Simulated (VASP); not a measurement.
A run of VASP 6.6.1:

File INCAR:

```
SYSTEM = HfOs
PREC     = Accurate       ! precision mode
ENCUT    = 600            ! plane-wave cutoff, eV
EDIFF    = 1E-6           ! SCF threshold, eV
ISMEAR   = 0              ! smearing method
SIGMA    = 0.1            ! smearing width, eV
LREAL    = .FALSE.        ! projectors in reciprocal space
LASPH    = .TRUE.         ! aspherical terms in the spheres
NELM     = 120            ! most SCF steps
ALGO     = Normal         ! electronic algorithm
ISIF     = 2              ! what is computed and relaxed
LWAVE    = .FALSE.        ! write WAVECAR
LCHARG   = .TRUE.         ! write CHGCAR
GGA      = PS             ! functional
LELF     = .TRUE.         ! ELF
LVHAR    = .TRUE.       
NBANDS   = 16             ! bands
GGA_COMPAT= .FALSE.
```

Contents of KPOINTS:

```
regular mesh
0
G
  9 9 9
  0 0 0
```

The input POSCAR:

```
HfOs
1.0
    3.2390000000      0.0000000000      0.0000000000
    0.0000000000      3.2390000000      0.0000000000
    0.0000000000      0.0000000000      3.2390000000
Hf Os
1 1
Direct
    0.0000000000      0.0000000000      0.0000000000
    0.5000000000      0.5000000000      0.5000000000
```

Potentials or basis: VASP PAW PBE potentials, release 64 (Hf_pv, Os).

Launch:

```bash
$ cat potpaw_PBE.64/Hf_pv/POTCAR potpaw_PBE.64/Os/POTCAR > POTCAR
$ mpirun -np 1 vasp_std > vasp.out
```

Hardware: 1 thread of Intel(R) Xeon(R) Platinum 8375C CPU @ 2.90GHz (Ice Lake), on a shared host.

Problem. How long does it take, and how much memory?

Solution. Wall time 18 s on 1 thread of Intel(R) Xeon(R) Platinum 8375C CPU @ 2.90GHz (Ice Lake) (shared host), peak memory 0.17 GiB. Counts: scf iterations 12, k points 35.
